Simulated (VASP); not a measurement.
# HfFe3Si2 under several levels and settings, part 2 of 2

Aim: see what HfFe3Si2 gives as the level of theory, the job and the settings change. The cell is invented: it takes the structure of a Materials Project entry for FeGe (space group 191 there), with some of its atoms replaced by other elements, volume scaled by an estimate. It may not be a known or stable phase. Left out of this account: 3 further runs (ase eos and density of states: it ended without a result to show; orbitals: starting orbitals for a run that is left out).

VASP 6.6.1, plane waves and PAW; the level of theory is named at each step.

So far, pressure (GPa): step 2 (relaxation of the start cell, PBE) 0.0205; step 3 (second relaxation, PBE) -0.0480; step 4 (reference run, PBE) -0.0553; step 5 (density, ELF and potential (BLYP)) 4.93.

**6. Optical spectrum (M06-L + D2, cell compressed), changed input**

This step: M06-L with D2, spin-polarised from a ferromagnetic start; plane waves and PAW (Hf_pv, Fe, Si); invented cell (VASP 6.6.1).

LOPTICS sums transitions from filled to empty bands. NBANDS is raised for it. A dispersion term adds the long-range attraction that semilocal functionals lack. D2 adds a pairwise C6 term with fixed coefficients. Some settings are moved from the usual, to see what they do.

INCAR

```
SYSTEM = HfFe3Si2
PREC = Accurate
ENCUT = 450
EDIFF = 1E-06
NELM = 100
ISMEAR = 2
SIGMA = 0.2
LREAL = Auto
ALGO = Normal
METAGGA = M06L
IVDW = 10
LASPH = .TRUE.
ISPIN = 2
MAGMOM = 0 3 3 3 0 0
LMAXMIX = 4
LORBIT = 11
LWAVE = .FALSE.
LCHARG = .FALSE.
KPAR = 2
LOPTICS = .TRUE.
NEDOS = 1500
CSHIFT = 0.1
NBANDS = 69
```

POSCAR

```
HfFe3Si2
1.0
    5.0591238692      0.0000000466      0.0000000000
   -2.5295613607      4.3813296438      0.0000000000
    0.0000000000      0.0000000000      3.6134597429
Hf Fe Si
1 3 2
Direct
    0.0000000000      0.0000000000      0.0000000000
    0.5000000000      0.0000000000      0.0000000000
    0.5000000000      0.5000000000      0.0000000000
    0.0000000000      0.5000000000      0.0000000000
    0.3333333300      0.6666666700      0.5000000000
    0.6666666700      0.3333333300      0.5000000000
```

KPOINTS

```
Automatic mesh
0
Gamma
3 3 4
0 0 0
```

PAW data sets: Hf_pv, Fe and Si (PBE family, release 64).

Run with:

```console
$ mpirun -np 2 vasp_std
```

Run time: 2.8 s. Hardware: 2 MPI ranks of AMD EPYC 9R14 (Zen 4), shared host.

VASP stopped before it finished a first electronic cycle.

VASP's message: “vdw_forces_G: ERROR unsupported xc-functional: please define parameter VDW_S6 for this functional”. No number of this run is used.

Settings moved from the usual: LREAL = Auto, k-mesh = 3×3×4 and ENCUT = 450.

**7. Total energy, forces and stress (MS2, through ASE), changed input**

This step: MS2, spin-polarised from a ferromagnetic start; plane waves and PAW (Hf_pv, Fe, Si); invented cell (VASP 6.6.1).

A single point gives energy, forces and stress at these settings. Some settings are moved from the usual, to see what they do.

run.py

```python
import numpy as np
from ase.calculators.vasp import Vasp
from ase.io import read
from ase.dft.bandgap import bandgap

atoms = read('HfFe3Si2.cif')

calc = Vasp(
    pp='PBE',
    prec='High',
    encut=400,
    ediff=1e-06,
    nelm=100,
    ismear=0,
    sigma=0.02,
    lreal=False,
    algo='Normal',
    metagga='MS2',
    lasph=True,
    ispin=2,
    lmaxmix=4,
    lorbit=11,
    lwave=False,
    lcharg=False,
    kpar=2,
    isif=2,
    pp_version='64',
    setups={'Hf': '_pv', 'Fe': '', 'Si': ''},
    kpts=(6, 6, 7),
    gamma=True,
    txt='vasp.out',
    magmom=[0.0, 3.0, 3.0, 3.0, 0.0, 0.0],
)
atoms.calc = calc

print("energy (eV):", round(atoms.get_potential_energy(), 6))
print("Fermi level (eV):", round(calc.get_fermi_level(), 4))
print("forces (eV/A):")
print(np.round(atoms.get_forces(), 4))
print("stress (GPa, Voigt, tension positive):", np.round(atoms.get_stress() * 160.21766, 3))
print("magnetic moment (muB):", round(atoms.get_magnetic_moment(), 3))
gap, p1, p2 = bandgap(calc, direct=False)
print("gap on the mesh (eV):", round(gap, 4))
```

HfFe3Si2.cif

```cif
data_HfFe3Si2
_cell_length_a 5.12843534
_cell_length_b 5.12843534
_cell_length_c 3.66296534
_cell_angle_alpha 90.00000000
_cell_angle_beta 90.00000000
_cell_angle_gamma 120.00000000
_space_group_name_H-M_alt 'P6/mmm'
_space_group_name_Hall '-P 6 2'
_space_group_IT_number 191
loop_
_space_group_symop_operation_xyz
'x,y,z'
'-x,-y,-z'
'x-y,x,z'
'-x+y,-x,-z'
'-y,x-y,z'
'y,-x+y,-z'
'-x,-y,z'
'x,y,-z'
'-x+y,-x,z'
'x-y,x,-z'
'y,-x+y,z'
'-y,x-y,-z'
'-y,-x,-z'
'y,x,z'
'-x,-x+y,-z'
'x,x-y,z'
'-x+y,y,-z'
'x-y,-y,z'
'y,x,-z'
'-y,-x,z'
'x,x-y,-z'
'-x,-x+y,z'
'x-y,-y,-z'
'-x+y,y,z'
loop_
_atom_site_label
_atom_site_type_symbol
_atom_site_symmetry_multiplicity
_atom_site_Wyckoff_symbol
_atom_site_fract_x
_atom_site_fract_y
_atom_site_fract_z
_atom_site_occupancy
Hf1 Hf 1 a 0.0000000000 0.0000000000 0.0000000000 1
Fe1 Fe 3 f 0.5000000000 0.0000000000 0.0000000000 1
Si1 Si 2 d 0.3333333333 0.6666666667 0.5000000000 1
```

Run with:

```console
$ export ASE_VASP_COMMAND="mpirun -np 2 vasp_std"
$ python run.py
```

The job ended after 3.8 min (2 MPI ranks; peak memory 0.35 GiB; 7.6 min of CPU time).

PREC = High changes the FFT grids. At this level the cell is under a tension of 3.9 GPa, so at these settings it is away from equilibrium.

Numbers from this step:

```yaml
electronic_steps: 23
electrons: 42
bands: 30
free_energy_toten: -48.04 eV
energy_at_zero_smearing: -48.04 eV
fermi_energy: 7.091 eV
pressure: -3.918 GPa
moment_of_the_cell_from_the_last_line_of_the_log: 2.369 μB
```

Spin moment in the PAW sphere by atom:

```csv
atom,spin moment in the PAW sphere (μB)
Hf1,-0.319
Fe2,0.972
Fe3,0.972
Fe4,0.972
Si5,-0.032
Si6,-0.032
```

The pressure is -3.92 GPa and the largest force 0.000 eV/Å, so the cell is not at a minimum at these settings.

**8. Results**

- relaxed volume (PBE, 6×6×7 mesh, ferromagnetic start): 13.91 Å³/atom
- relaxed conventional cell a, b, c (PBE, 6×6×7 mesh, ferromagnetic start): 5.128, 5.128, 3.663 Å; angles 90.0, 90.0, 120.0°
- space group after relaxing, within 0.02 Å (held by the run) (PBE, 6×6×7 mesh, ferromagnetic start): P6/mmm (No. 191)
- pressure (PBE, 6×6×7 mesh, ferromagnetic start): -0.0553 GPa
- moment of the cell (PBE, 6×6×7 mesh, ferromagnetic start): 1.83 μB
- largest site moment (PBE, 6×6×7 mesh, ferromagnetic start): 0.751 μB on Fe2
- pressure (BLYP, 6×6×7 mesh, ferromagnetic start): 4.93 GPa (xx, yy, zz: 5.77, 5.77, 3.25)
- moment of the cell (BLYP, 6×6×7 mesh, ferromagnetic start): -1.69 μB
- largest site moment (BLYP, 6×6×7 mesh, ferromagnetic start): -0.678 μB on Fe2

In words: Total energies from different functionals or data sets have different zeros and can't be compared. Not obtained: optical spectrum (M06-L + D2, cell compressed), changed input, because the run was refused. Relaxation of the start cell: Of the spin moment in the PAW sphere by atom, the largest in size is 0.0010 μB, on Fe2. Second relaxation: The cell grew by 0.7 % in volume. Second relaxation: Of the spin moment in the PAW sphere by atom, the largest in size is 0.751 μB, on Fe2. Density, ELF and potential (BLYP): Of the spin moment in the PAW sphere by atom, the largest in size is -0.678 μB, on Fe2. Total energy, forces and stress (MS2, through ASE), changed input: Of the spin moment in the PAW sphere by atom, the largest in size is 0.972 μB, on Fe2. Spin-orbit coupling is left out, and with elements this heavy it would split and shift bands near the Fermi level. Only the typed magnetic starts were tried, so the magnetic ground state may differ and with it the other results. No search among competing phases was made. All values are for a static lattice at zero temperature.

[Lines on the potential files, build, host, timing and source positions are cut from VASP's logs without a mark.]

[Logs are printed without paths, hosts, clocks, repeated set-up lines and the standing remarks that a program may print on its own settings, such as how far it seeks lower states.]

[Hosts, paths, dates, database ids (printed as entryN), source tags and the programs' standing remarks are cut or masked in the printed files.]

[A measured line is paired with the nearest computed mode of its activity, which favours agreement.]

[In band tables of VASP the shares of atoms and orbitals are scaled to a sum of 1 inside the atoms' spheres.]
